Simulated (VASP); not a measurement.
# AlOs (Pm-3m) in VASP: notebook

The runs below take AlOs through elastic constants, with PBEsol.

All numbers are computed with VASP 6.6.1; they aren't measurements. Logs are shortened: lines on timing, memory, paths and dates and some standing lists are left out, and cuts for length are marked.

## (1) The cell of the first run

Symmetry: Pm-3m, No. 221, cubic system. The conventional cell has a = 2.978 Å, b = 2.978 Å, c = 2.978 Å, α = 90.00°, β = 90.00°, γ = 90.00°. Al (site symmetry m-3m) has 8 Os at 2.58 Å and 6 Al at 2.98 Å within 3.4 Å. Within 3.4 Å of Os (site symmetry m-3m) lie 8 Al at 2.58 Å and 6 Os at 2.98 Å.

## (2) Elastic constants, PBEsol

Input file INCAR:

```
ALGO = Normal
EDIFF = 1E-8
ENCUT = 600
GGA = PS
IBRION = 6
ISIF = 3
ISMEAR = -1
LASPH = T
LCHARG = F
LREAL = F
LWAVE = F
NELM = 80
NFREE = 2
NSW = 1
POTIM = 0.015
PREC = Accurate
SIGMA = 0.08
```

Input file KPOINTS:

```
k-points
0
Gamma
  16 16 16
```

Input file POSCAR:

```
AlOs
1.0
    2.9779409196      0.0000000000      0.0000000000
    0.0000000000      2.9779409196      0.0000000000
    0.0000000000      0.0000000000      2.9779409196
Al Os
1 1
Direct
    0.0000000000      0.0000000000      0.0000000000
    0.5000000000      0.5000000000      0.5000000000
```

Potentials or basis: VASP PAW PBE potentials, release 64 (Al, Os).

The run is started by

```sh
$ cat potpaw_PBE.64/Al/POTCAR potpaw_PBE.64/Os/POTCAR > POTCAR
$ mpirun -np 1 vasp_std > vasp.out
```

OUTCAR:

```text
EDIFF = 1E-8
   ENCUT = 600
   GGA = PS
   IBRION = 6
   ISIF = 3
   ISMEAR = -1
   LASPH = T
   LREAL = F
   NELM = 80
   NFREE = 2
   NSW = 1
   POTIM = 0.015
   PREC = Accurate

 ion  position               nearest neighbor table
   1  0.000  0.000  0.000-   2 2.58   2 2.58   2 2.58   2 2.58   2 2.58   2 2.58   2 2.58   2 2.58

   2  0.500  0.500  0.500-   1 2.58   1 2.58   1 2.58   1 2.58   1 2.58   1 2.58   1 2.58   1 2.58

  LATTYP: Found a simple cubic cell.
 ALAT       =     2.9779409196

  Lattice vectors:

 A1 = (   2.9779409196,   0.0000000000,   0.0000000000)
 A2 = (   0.0000000000,   2.9779409196,   0.0000000000)
 A3 = (   0.0000000000,   0.0000000000,   2.9779409196)

Analysis of symmetry for initial positions (statically):
=====================================================================
 Subroutine PRICEL returns:
 Original cell was already a primitive cell.

 Routine SETGRP: Setting up the symmetry group for a
 simple cubic supercell.

 Subroutine GETGRP returns: Found 48 space group operations
 (whereof 48 operations were pure point group operations)
 out of a pool of 48 trial point group operations.

The static configuration has the point symmetry O_h .

Analysis of symmetry for dynamics (positions and initial velocities):
=====================================================================
 Subroutine PRICEL returns:
 Original cell was already a primitive cell.

 Routine SETGRP: Setting up the symmetry group for a
 simple cubic supercell.

 Subroutine GETGRP returns: Found 48 space group operations
 (whereof 48 operations were pure point group operations)
 out of a pool of 48 trial point group operations.

The dynamic configuration has the point symmetry O_h .

 Subroutine INISYM returns: Found 48 space group operations
 (whereof 48 operations are pure point group operations),
 and found     1 'primitive' translations

----------------------------------------------------------------------------------------

                                     Primitive cell

  volume of cell :      26.4088

  direct lattice vectors                    reciprocal lattice vectors
     2.977940920  0.000000000  0.000000000     0.335802498  0.000000000  0.000000000
     0.000000000  2.977940920  0.000000000     0.000000000  0.335802498  0.000000000
     0.000000000  0.000000000  2.977940920     0.000000000  0.000000000  0.335802498

  length of vectors
     2.977940920  2.977940920  2.977940920     0.335802498  0.335802498  0.335802498

  position of ions in fractional coordinates (direct lattice)
     0.000000000  0.000000000  0.000000000
     0.500000000  0.500000000  0.500000000

  ion indices of the primitive-cell ions
   primitive index   ion index
                 1           1
                 2           2

----------------------------------------------------------------------------------------

 KPOINTS: k-points

Automatic generation of k-mesh.
 Grid dimensions read from file:
 generate k-points for:   16   16   16

 Generating k-lattice:

  Cartesian coordinates                     Fractional coordinates (reciprocal lattice)
     0.020987656  0.000000000  0.000000000     0.062500000  0.000000000  0.000000000
     0.000000000  0.020987656  0.000000000     0.000000000  0.062500000  0.000000000
     0.000000000  0.000000000  0.020987656     0.000000000  0.000000000  0.062500000

  Length of vectors
     0.020987656  0.020987656  0.020987656

  Shift w.r.t. Gamma in fractional coordinates (k-lattice)
     0.000000000  0.000000000  0.000000000

 Subroutine IBZKPT returns following result:
 ===========================================

 Found    165 irreducible k-points:

 Following reciprocal coordinates:
            Coordinates               Weight
  0.000000  0.000000  0.000000      1.000000
[... 52 lines left out ...]
   PSTRESS=    0.0 pullay stress
   NELECT =      11.0000    total number of electrons
   NUPDOWN=      -1.0000    fix difference up-down
   EMIN   =  10.00;   EMAX   =-10.00  energy-range for DOS
   EFERMI =   0.00;   METHOD = LEGACY
   ISMEAR =    -1;   SIGMA  =   0.08  broadening in eV -4-tet -1-fermi 0-gaus
   EFERMI_NEDOS =   21; number of points for ismear=-14 and -15
   IALGO  =     38    algorithm
   IMIX   =      4    mixing-type and parameters
     AMIX     =   0.40;   BMIX     =  1.00
     AMIX_MAG =   1.60;   BMIX_MAG =  1.00
  volume/ion in A,a.u.               =      13.20        89.11
  Fermi-wavevector in a.u.,A,eV,Ry     =   1.222615  2.310407 20.337811  1.494787
  Thomas-Fermi vector in A             =   2.357755
   LORBIT       =      0    0 simple, 1 ext, 2 COOP (PROOUT), +10 PAW based schemes
   GGA     = PS    functional components
   LHFCALC =     F    Hartree Fock is set to
   AEXX    =    0.0000 exact exchange contribution
   IVDW    =     0    specifies the selected vdW correction
   LEPSILON=     F    determine dielectric tensor
   LRPA    =     F    only Hartree local field effects (RPA)
 finite differences with symmetry
 non-spin polarized calculation
  energy-cutoff  :      600.00
  volume of cell :       26.41
 maximum number of plane-waves:       912
 NGX is ok and might be reduce to    24
   NGX = 11   NGY = 11   NGZ = 11

--------------------------------------- Ionic step        1  -------------------------------------------

 number of electron      11.0000002 magnetization

 Free energy of the ion-electron system (eV)
  ---------------------------------------------------
  ext. energy  EPLUGINS =         0.00000000
  ---------------------------------------------------
  free energy    TOTEN  =       -17.08532090 eV

  energy without entropy =      -17.05728268  energy(sigma->0) =      -17.07130179

------------------------ aborting loop because EDIFF is reached ----------------------------------------

  FORCE on cell =-STRESS in cart. coord.  units (eV):
  Direction    XX          YY          ZZ          XY          YZ          ZX
  --------------------------------------------------------------------------------------
  -------------------------------------------------------------------------------------
  Total        0.7680671      0.7680671      0.7680671      0.0000000      0.0000000     -0.0000000
  in kB       46.5973830     46.5973830     46.5973830      0.0000000      0.0000000     -0.0000000
  external PRESSURE =      46.5973830 kB  Pullay stress =       0.0000000 kB
[... 89 lines left out ...]
  FREE ENERGIE OF THE ION-ELECTRON SYSTEM (eV)
  ---------------------------------------------------
  free  energy   TOTEN  =       -17.0660800097 eV

  energy  without entropy=      -17.0386362710  energy(sigma->0) =      -17.05235814

[... ionic steps 4 to 14 ...]

--------------------------------------- Ionic step       15  -------------------------------------------

 number of electron      11.0000002 magnetization

------------------------ aborting loop because EDIFF is reached ----------------------------------------
[... 67 lines left out ...]
--------------------------------------- Ionic step       17  -------------------------------------------

 number of electron      11.0000001 magnetization

 Free energy of the ion-electron system (eV)
  ---------------------------------------------------
  ext. energy  EPLUGINS =         0.00000000
  ---------------------------------------------------
  free energy    TOTEN  =       -17.08419616 eV

  energy without entropy =      -17.05615589  energy(sigma->0) =      -17.07017602

 E-fermi :   9.1586     XC(G=0): -12.8142

 val. band max:        9.1507548393   @ k =   0.3750   0.3750   0.3125
 cond. band min:       9.1632801808   @ k =   0.4375   0.1250   0.5000
 fundamental gap:      0.0125253414
 Fermi energy:         9.1585988647

 k-point     1 :       0.0000    0.0000    0.0000
  band No.  band energies     occupation
      1      -1.9387      2.00000
      2       4.8301      2.00000
      3       4.8303      2.00000
      4       9.5832      0.00985
      5       9.5836      0.00981
      6       9.5836      0.00981
      7      14.8529      0.00000
      8      14.8529      0.00000
      9      14.8531      0.00000
[... 265 lines left out ...]
 k-point    24 :       0.5000    0.1250    0.0000
  band No.  band energies     occupation
      1       2.1558      2.00000
      2       3.0631      2.00000
      3       5.9567      2.00000
      4       7.1833      2.00000
      5       7.3372      2.00000
      6       9.5300      0.01909
      7      11.8306      0.00000
      8      16.6634      0.00000
      9      18.1339      0.00000

 [... further k-points ...]

------------------------ aborting loop because EDIFF is reached ----------------------------------------

  FORCE on cell =-STRESS in cart. coord.  units (eV):
  Direction    XX          YY          ZZ          XY          YZ          ZX
  --------------------------------------------------------------------------------------
  -------------------------------------------------------------------------------------
  Total        0.7695628      0.7737401      0.7737401     -0.0000000      0.0000000      0.0000000
  in kB       46.6881220     46.9415557     46.9415557     -0.0000000      0.0000000      0.0000000
  external PRESSURE =      46.8570778 kB  Pullay stress =       0.0000000 kB
[... 17 lines left out ...]
  FREE ENERGIE OF THE ION-ELECTRON SYSTEM (eV)
  ---------------------------------------------------
  free  energy   TOTEN  =       -17.0841961587 eV

  energy  without entropy=      -17.0561558896  energy(sigma->0) =      -17.07017602

 INTERNAL STRAIN TENSORS FROM STRAINED CELLS
 ============================================

 INTERNAL STRAIN TENSOR FOR ION    1 for displacements in x,y,z  (eV/Angst):
          X           Y           Z          XY          YZ          ZX
  --------------------------------------------------------------------------------
  x     0.00000     0.00000     0.00000     0.00000     0.00000    -0.00000
  y     0.00000     0.00000     0.00000     0.00000     0.00000     0.00000
  z     0.00000     0.00000     0.00000     0.00000     0.00000     0.00000

 INTERNAL STRAIN TENSORS FROM DISPLACED ATOMS
 ============================================

 INTERNAL STRAIN TENSOR FOR ION    1 for displacements in x,y,z  (eV/Angst):
          X           Y           Z          XY          YZ          ZX
  --------------------------------------------------------------------------------
  x     0.00000     0.00000     0.00000     0.00000     0.00000     0.00000
  y     0.00000     0.00000     0.00000     0.00000     0.00000     0.00000
  z     0.00000     0.00000     0.00000     0.00000     0.00000     0.00000

 INTERNAL STRAIN TENSOR FOR ION    2 for displacements in x,y,z  (eV/Angst):
          X           Y           Z          XY          YZ          ZX
  --------------------------------------------------------------------------------
  x     0.00000     0.00000     0.00000     0.00000     0.00000     0.00000
  y     0.00000     0.00000     0.00000     0.00000     0.00000     0.00000
  z     0.00000     0.00000     0.00000     0.00000     0.00000     0.00000

 Eigenvectors and eigenvalues of the dynamical matrix
 ----------------------------------------------------

   1 f  =   10.169187 THz    63.894884 2PiTHz  339.207551 cm-1    42.056357 meV
             X         Y         Z           dx          dy          dz
      0.000000  0.000000  0.000000     0.000000    0.935824   -0.000000
      1.488970  1.488970  1.488970     0.000000   -0.352469    0.000000
[... 21 lines left out ...]
   6 f/i=    0.000022 THz     0.000140 2PiTHz    0.000745 cm-1     0.000092 meV
             X         Y         Z           dx          dy          dz
      0.000000  0.000000  0.000000    -0.000000   -0.000000   -0.352469
      1.488970  1.488970  1.488970     0.000000    0.000000   -0.935824

--------------------------------------------------------------------------------------------------------

 ELASTIC MODULI CONTR FROM IONIC RELAXATION (kBar)
 Direction    XX          YY          ZZ          XY          YZ          ZX
 --------------------------------------------------------------------------------
 XX           0.0000      0.0000      0.0000      0.0000      0.0000      0.0000
 YY           0.0000      0.0000      0.0000      0.0000      0.0000      0.0000
 ZZ           0.0000      0.0000      0.0000      0.0000      0.0000      0.0000
 XY           0.0000      0.0000      0.0000      0.0000      0.0000      0.0000
 YZ           0.0000      0.0000      0.0000      0.0000      0.0000      0.0000
 ZX           0.0000      0.0000      0.0000      0.0000      0.0000      0.0000
 --------------------------------------------------------------------------------

 TOTAL ELASTIC MODULI (kBar)
 Direction    XX          YY          ZZ          XY          YZ          ZX
 --------------------------------------------------------------------------------
 XX        3977.3668   2076.7895   2076.7895     -0.0000      0.0000     -0.0000
 YY        2076.7895   3977.3668   2076.7895     -0.0000      0.0000      0.0000
 ZZ        2076.7895   2076.7895   3977.3668      0.0000      0.0000     -0.0000
 XY          -0.0000     -0.0000      0.0000   1742.4917      0.0000      0.0000
 YZ           0.0000      0.0000      0.0000      0.0000   1742.4917      0.0000
 ZX          -0.0000      0.0000     -0.0000      0.0000      0.0000   1742.4917
 --------------------------------------------------------------------------------
```

It took 28 min on 1 thread of Intel Xeon 8259CL, shared host; peak memory 0.76 GiB.

What came out:

| Item | Value |
| --- | --- |
| Elastic constants C11, C12, C44 | 402, 212, 174 GPa |
| Voigt bulk modulus | 276 GPa |
| Highest phonon frequency at Γ | 339 cm⁻¹ |

Phonon frequencies in cm⁻¹ (negative: imaginary):
```tsv
q point	frequencies
(0.000, 0.000, 0.000)	0 0 0 339 339 339
```

Elastic tensor in Voigt notation (GPa, in the Cartesian axes of the cell as first typed):
```
402 212 212   0   0   0
212 402 212   0   0   0
212 212 402   0   0   0
  0   0   0 174   0   0
  0   0   0   0 174   0
  0   0   0   0   0 174
```

Clamped-ion elastic tensor (GPa):
```
402 212 212   0   0   0
212 402 212   0   0   0
212 212 402   0   0   0
  0   0   0 174   0   0
  0   0   0   0 174   0
  0   0   0   0   0 174
```

On the elastic constants: the cell is under a pressure of 4.7 GPa, the mean of the first three numbers on OUTCAR's first "in kB" line. By the convention of its IBRION = 6 tables, VASP leaves the pressure out of the nine constants of the upper-left block (C11, C12, …, C33). The slopes of stress against strain, which give the moduli and decide stability, include it. So 4.7 GPa was added to those nine, and the others, such as C44, are unchanged. That makes C11 402 GPa in place of 398, and the Voigt bulk modulus 276 GPa in place of 271. The table in the OUTCAR excerpt is as VASP printed it.

Caveat: the cell is under stress, which shifts elastic constants; the PAW data sets were made with another functional, which shifts forces and pressure a little; spin-orbit coupling is left out, which moves the levels of the heavy elements.

## (3) Elastic constants, PBEsol

This run uses another cell than the first one, of 13.31 Å³/atom.

Input file INCAR:

```
PREC = Accurate
ENCUT = 600
EDIFF = 1E-8
ISMEAR = -1
SIGMA = 0.08
LREAL = False
LASPH = True
NELM = 60
ALGO = Normal
ISIF = 3
LWAVE = False
LCHARG = True
GGA = PS
IBRION = 6
NFREE = 2
POTIM = 0.015
NSW = 1
```

Input file KPOINTS:

```
Automatic mesh
0
Gamma
  16 16 16
```

Input file POSCAR:

```
AlOs
1.0
    2.9855253458      0.0000000000      0.0000000000
    0.0000000000      2.9855253458      0.0000000000
    0.0000000000      0.0000000000      2.9855253458
Al Os
1 1
Direct
    0.0000000000      0.0000000000      0.0000000000
    0.5000000000      0.5000000000      0.5000000000
```

Potentials or basis: VASP PAW PBE potentials, release 64 (Al, Os).

The run is started by

```sh
$ cat potpaw_PBE.64/Al/POTCAR potpaw_PBE.64/Os/POTCAR > POTCAR
$ mpirun -np 1 vasp_std > vasp.out
```

Wall time 29 min (1 thread of Intel Xeon 8259CL, shared host); peak memory 0.76 GiB.

It converged, with:

* Elastic constants C11, C12, C44: 390, 205, 170 GPa
* Voigt bulk modulus: 267 GPa
* Highest phonon frequency at Γ: 334 cm⁻¹

Phonon frequencies in cm⁻¹ (negative: imaginary):
| q point | frequencies |
| --- | --- |
| (0.000, 0.000, 0.000) | 0 0 0 334 334 334 |

Elastic tensor in Voigt notation (GPa, in the Cartesian axes of the cell as first typed):
```
390 205 205   0   0   0
205 390 205   0   0   0
205 205 390   0   0   0
  0   0   0 170   0   0
  0   0   0   0 170   0
  0   0   0   0   0 170
```

Clamped-ion elastic tensor (GPa):
```
390 205 205   0   0   0
205 390 205   0   0   0
205 205 390   0   0   0
  0   0   0 170   0   0
  0   0   0   0 170   0
  0   0   0   0   0 170
```

On the elastic constants: here the cell is under a pressure of 2.6 GPa, so 2.6 GPa was added to the nine constants of the upper-left block (C11, C12, …, C33). That makes C11 390 GPa in place of 387, and the Voigt bulk modulus 267 GPa in place of 264.

Caveat: the cell is under stress, which shifts elastic constants; the PAW data sets were made with another functional, which shifts forces and pressure a little; spin-orbit coupling is left out, which moves the levels of the heavy elements.

## (4) Elastic constants, PBEsol

This run uses another cell than the first one, of 12.71 Å³/atom.

Input file INCAR:

```
SYSTEM = AlOs
ALGO     = Normal         ! electronic algorithm
EDIFF    = 1E-8           ! SCF threshold, eV
ENCUT    = 600            ! plane-wave cutoff, eV
GGA      = PS             ! functional
IBRION   = 6              ! ionic algorithm
ISIF     = 3              ! what is computed and relaxed
ISMEAR   = -1             ! smearing method
LASPH    = .TRUE.         ! aspherical terms in the spheres
LCHARG   = .FALSE.        ! write CHGCAR
LREAL    = .FALSE.        ! projectors in reciprocal space
LWAVE    = .FALSE.        ! write WAVECAR
NBANDS   = 12             ! bands
NELM     = 80             ! most SCF steps
NFREE    = 2            
NSW      = 1              ! ionic steps
POTIM    = 0.015          ! step
PREC     = Accurate       ! precision mode
SIGMA    = 0.08           ! smearing width, eV
```

Input file KPOINTS:

```
k-points
0
G
  16 16 16
  0 0 0
```

Input file POSCAR:

```
AlOs
1.0
    2.9406398819      0.0000000000      0.0000000000
    0.0000000000      2.9406398819      0.0000000000
    0.0000000000      0.0000000000      2.9406398819
Al Os
1 1
Direct
    0.0000000000      0.0000000000      0.0000000000
    0.5000000000      0.5000000000      0.5000000000
```

The run is started by

```sh
$ cat potpaw_PBE.64/Al/POTCAR potpaw_PBE.64/Os/POTCAR > POTCAR
$ mpirun -np 1 vasp_std > vasp.out
```

Run time: 17 min. Hardware: 1 thread of AMD EPYC 9R45 (Zen 5), shared host; peak memory 0.78 GiB.

It converged, with:

```yaml
Elastic_constants_C11_C12_C44: 468, 252, 197 GPa
Voigt_bulk_modulus: 324 GPa
Highest_phonon_frequency_at_Γ: 365 cm⁻¹
```

Phonon frequencies in cm⁻¹ (negative: imaginary):
```tsv
q point	frequencies
(0.000, 0.000, 0.000)	0 0 0 365 365 365
```

Elastic tensor in Voigt notation (GPa, in the Cartesian axes of the cell as first typed):
```
468 252 252   0   0   0
252 468 252   0   0   0
252 252 468   0   0   0
  0   0   0 197   0   0
  0   0   0   0 197   0
  0   0   0   0   0 197
```

Clamped-ion elastic tensor (GPa):
```
468 252 252   0   0   0
252 468 252   0   0   0
252 252 468   0   0   0
  0   0   0 197   0   0
  0   0   0   0 197   0
  0   0   0   0   0 197
```

On the elastic constants: here the cell is under a pressure of 16.0 GPa, so 16.0 GPa was added to the nine constants of the upper-left block (C11, C12, …, C33). That makes C11 468 GPa in place of 452, and the Voigt bulk modulus 324 GPa in place of 308.

Caveat: the cell is under stress, which shifts elastic constants; the PAW data sets were made with another functional, which shifts forces and pressure a little; spin-orbit coupling is left out, which moves the levels of the heavy elements.
